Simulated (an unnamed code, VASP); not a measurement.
# TiS2: VASP beside the unnamed code

Wanted: the spread between two codes on one cell, functional and k mesh. The cell is taken from a series of runs on this material, whose earlier steps may have relaxed, scaled, displaced or heated it; both programs get it as it stands.

Method: plane waves, with VASP 6.6.1 beside it; PBEsol, in the unnamed code.

### 1. Set-up

It takes space group P-3m1 (No. 164, trigonal). The conventional cell has a = 3.412 Å, b = 3.412 Å, c = 5.695 Å, α = 90.00°, β = 90.00°, γ = 120.00°. Ti has 6 S at 2.42 Å nearest. Nearest to S lie 3 Ti at 2.42 Å. Farther neighbours and most contacts between anions are not listed.

### 2. VASP: zone-centre phonons, PBEsol

Second derivatives magnify differences that forces hide, and they need a tight electronic threshold.

Lines of VASP's logs that name or quote its potential files are left out.

INCAR reads:

```
SYSTEM = TiS2
PREC = Accurate
ENCUT = 500
EDIFF = 1E-08
NELM = 120
ISMEAR = 1
SIGMA = 0.15
LREAL = .FALSE.
ALGO = Normal
GGA = PS
NBANDS = 18
LASPH = .TRUE.
LORBIT = 11
LWAVE = .FALSE.
LCHARG = .FALSE.
ISIF = 2
IBRION = 8
GGA_COMPAT = .FALSE.
KPAR = 2
```

POSCAR reads:

```
TiS2
1.0
    3.4120000000      0.0000000000      0.0000000000
   -1.7060000000      2.9548786777      0.0000000000
    0.0000000000      0.0000000000      5.6950000000
Ti S
1 2
Direct
    0.0000000000      0.0000000000      0.0000000000
    0.3333333333      0.6666666667      0.2457693580
    0.6666666667      0.3333333333      0.7542306420
```

KPOINTS reads:

```
Automatic mesh
0
Gamma
15 15 8
0 0 0
```

PAW data sets: Ti_sv and S (PBE family, release 64).

Launch:

```
$ mpirun -np 2 vasp_std
```

Numbers of over 12 decimals in the logs are rounded to 6 here.

The program printed:

```text
[banner, memory and clock lines left out]
running    2 mpi-ranks, on    1 nodes
 distrk:  each k-point on    1 cores,    2 groups
 distr:  one band on    1 cores,    1 groups

 POSCAR found type information on POSCAR TiS
 POSCAR found :  2 types and       3 ions
|                                                                             |
|               ----> ADVICE to this user running VASP <----                  |
|                                                                             |
|     You enforced a specific xc type in the INCAR file but a different       |
|     [... a line on the potential file left out ...]
|     I HOPE YOU KNOW WHAT YOU ARE DOING!                                     |
|                                                                             |

 LDA part: xc-table for (Slater+PW92), standard interpolation
 POSCAR, INCAR and KPOINTS ok, starting setup
 FFT: planning ... GRIDC
 FFT: planning ... GRID_SOFT
 FFT: planning ... GRID
 WAVECAR not read
 entering main loop
       N       E                     dE             d eps       ncg     rms          rms(c)
DAV:   1     0.202674314735E+03    0.20267E+03   -0.11442E+04  6912   0.130E+03
DAV:   2    -0.370027369953E+01   -0.20637E+03   -0.20098E+03  7230   0.341E+02
DAV:   3    -0.240926984309E+02   -0.20392E+02   -0.19834E+02 10166   0.102E+02
DAV:   4    -0.248309672409E+02   -0.73827E+00   -0.73718E+00  9062   0.182E+01
DAV:   5    -0.248572153556E+02   -0.26248E-01   -0.26240E-01 10394   0.318E+00    0.147E+01
DAV:   6    -0.221278613068E+02    0.27294E+01   -0.28653E+01  8436   0.468E+01    0.104E+01
DAV:   7    -0.214088209018E+02    0.71904E+00   -0.15311E+01  8666   0.297E+01    0.576E+00
DAV:   8    -0.211704288039E+02    0.23839E+00   -0.28386E+00  7886   0.142E+01    0.252E+00
DAV:   9    -0.211180640438E+02    0.52365E-01   -0.36150E-01  8230   0.492E+00    0.644E-01
DAV:  10    -0.211180521842E+02    0.11860E-04   -0.18572E-02  8124   0.118E+00    0.344E-01
DAV:  11    -0.211198512185E+02   -0.17990E-02   -0.11982E-02 10128   0.811E-01    0.361E-01
DAV:  12    -0.211180745638E+02    0.17767E-02   -0.69439E-03  9472   0.608E-01    0.883E-02
DAV:  13    -0.211181024588E+02   -0.27895E-04   -0.17851E-04  7950   0.976E-02    0.599E-02
DAV:  14    -0.211180663649E+02    0.36094E-04   -0.14051E-04  9562   0.794E-02    0.933E-03
DAV:  15    -0.211180664109E+02   -0.46084E-07   -0.41178E-06  7842   0.152E-02    0.774E-03
DAV:  16    -0.211180660523E+02    0.35860E-06   -0.34364E-06  9044   0.119E-02    0.234E-03
DAV:  17    -0.211180660664E+02   -0.14043E-07   -0.28931E-07  8056   0.478E-03    0.123E-03
DAV:  18    -0.211180660438E+02    0.22569E-07   -0.59421E-08  6844   0.217E-03    0.127E-03
DAV:  19    -0.211180660412E+02    0.26057E-08   -0.47176E-08  6102   0.172E-03
   1 F= -.21118066E+02 E0= -.21118325E+02  d E =0.775608E-03
 Linear response reoptimize wavefunctions to high precision
DAV:   1    -0.211180660432E+02   -0.19486E-08   -0.37423E-09  6352   0.390E-04
DAV:   2    -0.211180660432E+02   -0.15916E-10   -0.16806E-10  4196   0.127E-04
 Linear response DOF=           4
 Linear response progress:
  Degree of freedom:   1/  4
       N       E                     dE             d eps       ncg     rms          rms(c)
RMM:   1    -0.723367901619E+00   -0.72337E+00    0.12636E+01 17626   0.134E+02
RMM:   2    -0.697829236994E+00    0.25539E-01   -0.29200E-01 30123   0.449E+00    0.245E-01
RMM:   3    -0.694601898606E+00    0.32273E-02   -0.24128E-02 35127   0.103E+00    0.126E-01
RMM:   4    -0.694420326470E+00    0.18157E-03   -0.15257E-02 41326   0.501E-01    0.358E-02
RMM:   5    -0.695542094097E+00   -0.11218E-02   -0.10302E-03 42481   0.174E-01    0.142E-02
RMM:   6    -0.695961774385E+00   -0.41968E-03   -0.33766E-04 43846   0.779E-02    0.488E-03
RMM:   7    -0.696055518655E+00   -0.93744E-04   -0.67735E-05 44399   0.352E-02    0.296E-03
RMM:   8    -0.696139517248E+00   -0.83999E-04   -0.27874E-05 44162   0.184E-02    0.774E-04
RMM:   9    -0.696166660905E+00   -0.27144E-04   -0.15691E-05 46148   0.103E-02    0.269E-04
RMM:  10    -0.696164512339E+00    0.21486E-05   -0.11315E-05 47010   0.615E-03    0.158E-04
RMM:  11    -0.696166468330E+00   -0.19560E-05   -0.91243E-06 46256   0.409E-03    0.103E-04
RMM:  12    -0.696169615676E+00   -0.31473E-05   -0.72044E-06 46404   0.291E-03    0.364E-05
RMM:  13    -0.696170131201E+00   -0.51552E-06   -0.56885E-06 47355   0.222E-03    0.297E-05
RMM:  14    -0.696170464355E+00   -0.33315E-06   -0.45348E-06 47338   0.179E-03    0.409E-05
[...]
RMM:  29    -0.696171504925E+00    0.17501E-07   -0.48776E-07 37191   0.407E-04    0.171E-05
RMM:  30    -0.696171498919E+00    0.60057E-08   -0.44341E-07 39168   0.381E-04    0.203E-05
RMM:  31    -0.696171503557E+00   -0.46378E-08   -0.38155E-07 37291   0.358E-04    0.234E-05
RMM:  32    -0.696171503101E+00    0.45615E-09   -0.35258E-07 35995   0.337E-04    0.247E-05
RMM:  33    -0.696171499876E+00    0.32249E-08   -0.30484E-07 32970   0.317E-04    0.266E-05
RMM:  34    -0.696171505399E+00   -0.55225E-08   -0.29398E-07 31784   0.300E-04    0.286E-05
RMM:  35    -0.696171509552E+00   -0.41536E-08   -0.24403E-07 37231   0.284E-04    0.297E-05
RMM:  36    -0.696171512076E+00   -0.25239E-08   -0.22840E-07 32027   0.270E-04    0.316E-05
 first order change of Fermi-energy  -0.13030E-03
 force on displaced ion       1 direction 1 :  -2.118   0.000   0.000
 Linear response progress:
  Degree of freedom:   2/  4
       N       E                     dE             d eps       ncg     rms          rms(c)
RMM:   1    -0.786310906730E+00   -0.78631E+00    0.15514E+01  6922   0.135E+02
RMM:   2    -0.760350622806E+00    0.25960E-01   -0.27085E-01 11563   0.405E+00    0.262E-01
RMM:   3    -0.756162268439E+00    0.41884E-02   -0.28259E-02 13633   0.101E+00    0.140E-01
RMM:   4    -0.756213595336E+00   -0.51327E-04   -0.18254E-02 15622   0.480E-01    0.736E-02
RMM:   5    -0.757019443531E+00   -0.80585E-03   -0.99034E-04 16377   0.165E-01    0.353E-02
RMM:   6    -0.757602844250E+00   -0.58340E-03   -0.34073E-04 15880   0.742E-02    0.910E-03
RMM:   7    -0.757791943002E+00   -0.18910E-03   -0.77411E-05 15987   0.357E-02    0.402E-03
RMM:   8    -0.757847892348E+00   -0.55949E-04   -0.41684E-05 16107   0.205E-02    0.162E-03
RMM:   9    -0.757841219825E+00    0.66725E-05   -0.26402E-05 17789   0.123E-02    0.654E-04
RMM:  10    -0.757852279993E+00   -0.11060E-04   -0.16517E-05 17202   0.819E-03    0.192E-04
RMM:  11    -0.757854836791E+00   -0.25568E-05   -0.14053E-05 18011   0.604E-03    0.177E-04
RMM:  12    -0.757860401791E+00   -0.55650E-05   -0.12508E-05 16549   0.477E-03    0.102E-04
RMM:  13    -0.757859203677E+00    0.11981E-05   -0.11696E-05 18035   0.390E-03    0.851E-05
RMM:  14    -0.757859097867E+00    0.10581E-06   -0.12495E-05 17473   0.332E-03    0.108E-04
RMM:  15    -0.757859294864E+00   -0.19700E-06   -0.13469E-05 18547   0.287E-03    0.199E-04
RMM:  16    -0.757858481350E+00    0.81351E-06   -0.79371E-06 16687   0.255E-03    0.317E-04
RMM:  17    -0.757858637424E+00   -0.15607E-06   -0.70595E-06 17586   0.227E-03    0.404E-04
RMM:  18    -0.757858813033E+00   -0.17561E-06   -0.66105E-06 17721   0.203E-03    0.453E-04
RMM:  19    -0.757859023717E+00   -0.21068E-06   -0.62794E-06 16755   0.183E-03    0.539E-04
RMM:  20    -0.757859246316E+00   -0.22260E-06   -0.76072E-06 17525   0.165E-03    0.592E-04
RMM:  21    -0.757859321291E+00   -0.74975E-07   -0.81419E-06 16185   0.149E-03    0.620E-04
RMM:  22    -0.757859350563E+00   -0.29272E-07   -0.65216E-06 16305   0.136E-03    0.637E-04
 first order change of Fermi-energy   0.14146E-03
 force on displaced ion       1 direction 3 :  -0.000   0.000 -12.861
 Linear response progress:
  Degree of freedom:   3/  4
       N       E                     dE             d eps       ncg     rms          rms(c)
RMM:   1    -0.116824940439E+00   -0.11682E+00   -0.17347E-01 80117   0.197E+00
RMM:   2    -0.994048945578E-01    0.17420E-01   -0.99306E-03 61707   0.624E-01    0.111E-01
RMM:   3    -0.999377773747E-01   -0.53288E-03   -0.12468E-03 68118   0.203E-01    0.515E-02
RMM:   4    -0.100464443923E+00   -0.52667E-03   -0.57351E-04 77148   0.106E-01    0.176E-02
RMM:   5    -0.100572336922E+00   -0.10789E-03   -0.13014E-04 82990   0.442E-02    0.105E-02
RMM:   6    -0.100578987437E+00   -0.66505E-05   -0.22446E-05 82805   0.184E-02    0.225E-03
RMM:   7    -0.100581578090E+00   -0.25907E-05   -0.15804E-05 82483   0.835E-03    0.121E-03
RMM:   8    -0.100583119327E+00   -0.15412E-05    0.89160E-07 82692   0.425E-03    0.860E-04
RMM:   9    -0.100586250364E+00   -0.31310E-05   -0.69989E-06 84702   0.232E-03    0.298E-04
RMM:  10    -0.100584507374E+00    0.17430E-05    0.76665E-07 85591   0.125E-03    0.211E-04
RMM:  11    -0.100584940141E+00   -0.43277E-06   -0.43120E-06 85622   0.726E-04    0.703E-05
RMM:  12    -0.100584851879E+00    0.88262E-07   -0.19057E-07 86958   0.423E-04    0.258E-05
RMM:  13    -0.100584979105E+00   -0.12723E-06   -0.11906E-06 86447   0.268E-04    0.133E-05
RMM:  14    -0.100585002570E+00   -0.23465E-07    0.91217E-08 87331   0.188E-04    0.755E-06
RMM:  15    -0.100585019397E+00   -0.16827E-07   -0.37150E-07 86469   0.146E-04    0.258E-06
RMM:  16    -0.100585044574E+00   -0.25177E-07    0.40061E-08 87638   0.122E-04    0.612E-07
RMM:  17    -0.100585041184E+00    0.33897E-08   -0.14247E-07 84855   0.109E-04    0.857E-07
RMM:  18    -0.100585043734E+00   -0.25497E-08    0.40467E-08 83389   0.103E-04    0.846E-07
 first order change of Fermi-energy   0.24088E-04
 force on displaced ion       2 direction 1 :  -3.932   0.001   0.000
 Linear response progress:
  Degree of freedom:   4/  4
       N       E                     dE             d eps       ncg     rms          rms(c)
RMM:   1    -0.144112715579E+00   -0.14411E+00   -0.16561E-01 17044   0.203E+00
RMM:   2    -0.125394428828E+00    0.18718E-01   -0.91733E-03 13779   0.584E-01    0.165E-01
RMM:   3    -0.125779520678E+00   -0.38509E-03   -0.11461E-03 13178   0.239E-01    0.122E-01
RMM:   4    -0.125884734244E+00   -0.10521E-03   -0.65182E-04 14054   0.180E-01    0.636E-02
RMM:   5    -0.126090998281E+00   -0.20626E-03   -0.24502E-04 15388   0.799E-02    0.254E-02
RMM:   6    -0.126159339712E+00   -0.68341E-04   -0.71987E-05 17390   0.397E-02    0.122E-02
RMM:   7    -0.126140241823E+00    0.19098E-04   -0.14150E-05 15439   0.204E-02    0.262E-03
RMM:   8    -0.126147856334E+00   -0.76145E-05   -0.17406E-05 17547   0.950E-03    0.245E-03
RMM:   9    -0.126151107598E+00   -0.32513E-05   -0.77072E-07 17267   0.440E-03    0.164E-03
RMM:  10    -0.126152183435E+00   -0.10758E-05   -0.39052E-06 16680   0.264E-03    0.574E-04
RMM:  11    -0.126151447435E+00    0.73600E-06    0.13761E-06 17293   0.129E-03    0.620E-04
RMM:  12    -0.126151643124E+00   -0.19569E-06   -0.37495E-06 16672   0.832E-04    0.324E-04
RMM:  13    -0.126151484112E+00    0.15901E-06   -0.68112E-07 17698   0.461E-04    0.210E-04
RMM:  14    -0.126151458869E+00    0.25243E-07   -0.11210E-06 17561   0.306E-04    0.773E-05
RMM:  15    -0.126151429385E+00    0.29484E-07   -0.42989E-07 17729   0.194E-04    0.463E-05
RMM:  16    -0.126151450436E+00   -0.21051E-07   -0.44127E-07 17996   0.146E-04    0.239E-05
RMM:  17    -0.126151440849E+00    0.95873E-08    0.12163E-07 17545   0.125E-04    0.769E-06
RMM:  18    -0.126151443004E+00   -0.21552E-08   -0.23760E-07 17818   0.110E-04    0.277E-06
RMM:  19    -0.126151440254E+00    0.27501E-08    0.89812E-08 17156   0.102E-04    0.143E-06
 first order change of Fermi-energy  -0.12050E+00
 force on displaced ion       2 direction 3 :  -0.000  -0.000  -9.326
 Linear response finished
```

Hardware: 2 MPI ranks of Intel Xeon Platinum 8488C (Sapphire Rapids), shared host.

From OUTCAR (step 2):

```text
ion  position               nearest neighbor table
   1  0.000  0.000  0.000-   2 2.42   3 2.42   2 2.42   3 2.42   3 2.42   2 2.42
   2  0.333  0.667  0.246-   1 2.42   1 2.42   1 2.42
   3  0.667  0.333  0.754-   1 2.42   1 2.42   1 2.42

  LATTYP: Found a hexagonal cell.
 ALAT       =     3.4120000000
 C/A-ratio  =     1.6691090270

 Subroutine GETGRP returns: Found 12 space group operations
 (whereof 12 operations were pure point group operations)

The static configuration has the point symmetry D_3d.

 Found    192 irreducible k-points:

   k-points           NKPTS =    192   k-points in BZ     NKDIM =    192   number of bands    NBANDS=     18

   dimension x,y,z NGX =    28 NGY =   28 NGZ =   42
   dimension x,y,z NGXF=    56 NGYF=   56 NGZF=   84

   ENCUT  =  500.0 eV  36.75 Ry    6.06 a.u.   6.22  6.22 10.38*2*pi/ulx,y,z

   NELECT =      24.0000    total number of electrons

 k-points in reciprocal lattice and weights: Automatic mesh
   0.00000000  0.00000000  0.00000000       0.001
   0.06666667  0.00000000  0.00000000       0.003
   0.13333333  0.00000000  0.00000000       0.003
   0.20000000 -0.00000000  0.00000000       0.003
   0.26666667  0.00000000  0.00000000       0.003
   0.33333333 -0.00000000  0.00000000       0.003
   0.40000000  0.00000000  0.00000000       0.003
   0.46666667  0.00000000  0.00000000       0.003
   0.06666667  0.06666667  0.00000000       0.003
[...]
0.33333333  0.26666667  0.50000000       0.007
   0.33333333  0.33333333  0.50000000       0.001

 average (electrostatic) potential at core
       1 -76.1196       2 -85.8129       3 -85.8129

  Total       -1.0326479     -1.0326479     -0.1192265     -0.0000000      0.0000000      0.0000000
  in kB      -28.8151200    -28.8151200     -3.3269092     -0.0000000      0.0000000      0.0000000
  external PRESSURE =     -20.3190497 kB  Pullay stress =       0.0000000 kB

  energy-cutoff  :      500.00
  volume of cell :       57.42
      direct lattice vectors                 reciprocal lattice vectors
     3.412000000  0.000000000  0.000000000     0.293083236  0.169211685  0.000000000
    -1.706000000  2.954878678  0.000000000     0.000000000  0.338423370  0.000000000
     0.000000000  0.000000000  5.695000000     0.000000000  0.000000000  0.175592625

 POSITION                                       TOTAL-FORCE (eV/Angst)
 -----------------------------------------------------------------------------------
      0.00000      0.00000      0.00000        -0.000000      0.000000      0.000000
     -0.00000      1.96992      1.39966        -0.000000     -0.000000      0.013968
      1.70600      0.98496      4.29534         0.000000      0.000000     -0.013968
 -----------------------------------------------------------------------------------
    total drift:                               -0.000000      0.000000     -0.000000

 Eigenvectors and eigenvalues of the dynamical matrix
 ----------------------------------------------------

   1 f  =   10.700215 THz    67.231432 2PiTHz  356.920744 cm-1    44.252512 meV
             X         Y         Z           dx          dy          dz
      0.000000  0.000000  0.000000    -0.000000    0.000000   -0.757219
     -0.000000  1.969919  1.399656    -0.000000    0.000000    0.461854
      1.706000  0.984960  4.295344     0.000000   -0.000000    0.461854

   2 f  =    9.659824 THz    60.694466 2PiTHz  322.217053 cm-1    39.949805 meV
             X         Y         Z           dx          dy          dz
      0.000000  0.000000  0.000000    -0.000000    0.000000    0.000000
     -0.000000  1.969919  1.399656    -0.000000    0.000000    0.707107
      1.706000  0.984960  4.295344     0.000000   -0.000000   -0.707107

   3 f  =    7.202981 THz    45.257662 2PiTHz  240.265573 cm-1    29.789121 meV
             X         Y         Z           dx          dy          dz
      0.000000  0.000000  0.000000    -0.000000    0.000000    0.000000
     -0.000000  1.969919  1.399656    -0.707107    0.000055   -0.000000
      1.706000  0.984960  4.295344     0.707107   -0.000055    0.000000

   4 f  =    7.202981 THz    45.257662 2PiTHz  240.265573 cm-1    29.789121 meV
             X         Y         Z           dx          dy          dz
      0.000000  0.000000  0.000000     0.000000    0.000000    0.000000
     -0.000000  1.969919  1.399656    -0.000055   -0.707107    0.000000
      1.706000  0.984960  4.295344     0.000055    0.707107    0.000000

   5 f  =    4.343007 THz    27.287919 2PiTHz  144.867124 cm-1    17.961226 meV
             X         Y         Z           dx          dy          dz
      0.000000  0.000000  0.000000     0.757075   -0.000035   -0.000000
     -0.000000  1.969919  1.399656    -0.461972    0.000022    0.000000
      1.706000  0.984960  4.295344    -0.461972    0.000022   -0.000000

   6 f  =    4.343007 THz    27.287919 2PiTHz  144.867124 cm-1    17.961226 meV
             X         Y         Z           dx          dy          dz
      0.000000  0.000000  0.000000    -0.000035   -0.757075    0.000000
     -0.000000  1.969919  1.399656     0.000022    0.461972    0.000000
      1.706000  0.984960  4.295344     0.000022    0.461972    0.000000

   7 f/i=    0.002711 THz     0.017032 2PiTHz    0.090419 cm-1     0.011211 meV
             X         Y         Z           dx          dy          dz
      0.000000  0.000000  0.000000    -0.637843    0.141396   -0.000000
     -0.000000  1.969919  1.399656    -0.522645    0.115859   -0.000000
      1.706000  0.984960  4.295344    -0.522645    0.115859   -0.000000

   8 f/i=    0.002711 THz     0.017032 2PiTHz    0.090419 cm-1     0.011211 meV
             X         Y         Z           dx          dy          dz
      0.000000  0.000000  0.000000     0.141396    0.637843    0.000000
     -0.000000  1.969919  1.399656     0.115859    0.522645    0.000000
      1.706000  0.984960  4.295344     0.115859    0.522645    0.000000

   9 f/i=    0.009035 THz     0.056770 2PiTHz    0.301380 cm-1     0.037366 meV
             X         Y         Z           dx          dy          dz
      0.000000  0.000000  0.000000    -0.000000   -0.000000    0.653161
     -0.000000  1.969919  1.399656    -0.000000   -0.000000    0.535435
      1.706000  0.984960  4.295344    -0.000000   -0.000000    0.535435

 ELASTIC MODULI CONTR FROM IONIC RELAXATION (kBar)
 Direction    XX          YY          ZZ          XY          YZ          ZX
 --------------------------------------------------------------------------------
 XX        -410.7130   -303.8436   -659.3393      0.0000    199.8725     -0.0000
 YY        -303.8436   -410.7130   -659.3393      0.0000   -199.8725     -0.0000
 ZZ        -659.3393   -659.3393  -1216.7778      0.0000      0.0000     -0.0000
 XY           0.0000      0.0000      0.0000    -53.4347      0.0000    175.6108
 YZ         199.8725   -199.8725      0.0000      0.0000   -747.6240     -0.0000
 ZX          -0.0000     -0.0000     -0.0000    175.6108     -0.0000   -577.1375
 --------------------------------------------------------------------------------
```

This run has no spin polarisation, so a moment on Ti, if there is one, isn't seen.

[end of part 1 of 2]

[Lines on the potential files, build, host, timing and source positions are cut from VASP's logs without a mark.]

[Logs are printed without paths, hosts, clocks, repeated set-up lines and the standing remarks that a program may print on its own settings, such as how far it seeks lower states.]

[Hosts, paths, dates, database ids (printed as entryN), source tags and the programs' standing remarks are cut or masked in the printed files.]

[VASP runs that did not converge can be left out without a line of their own.]
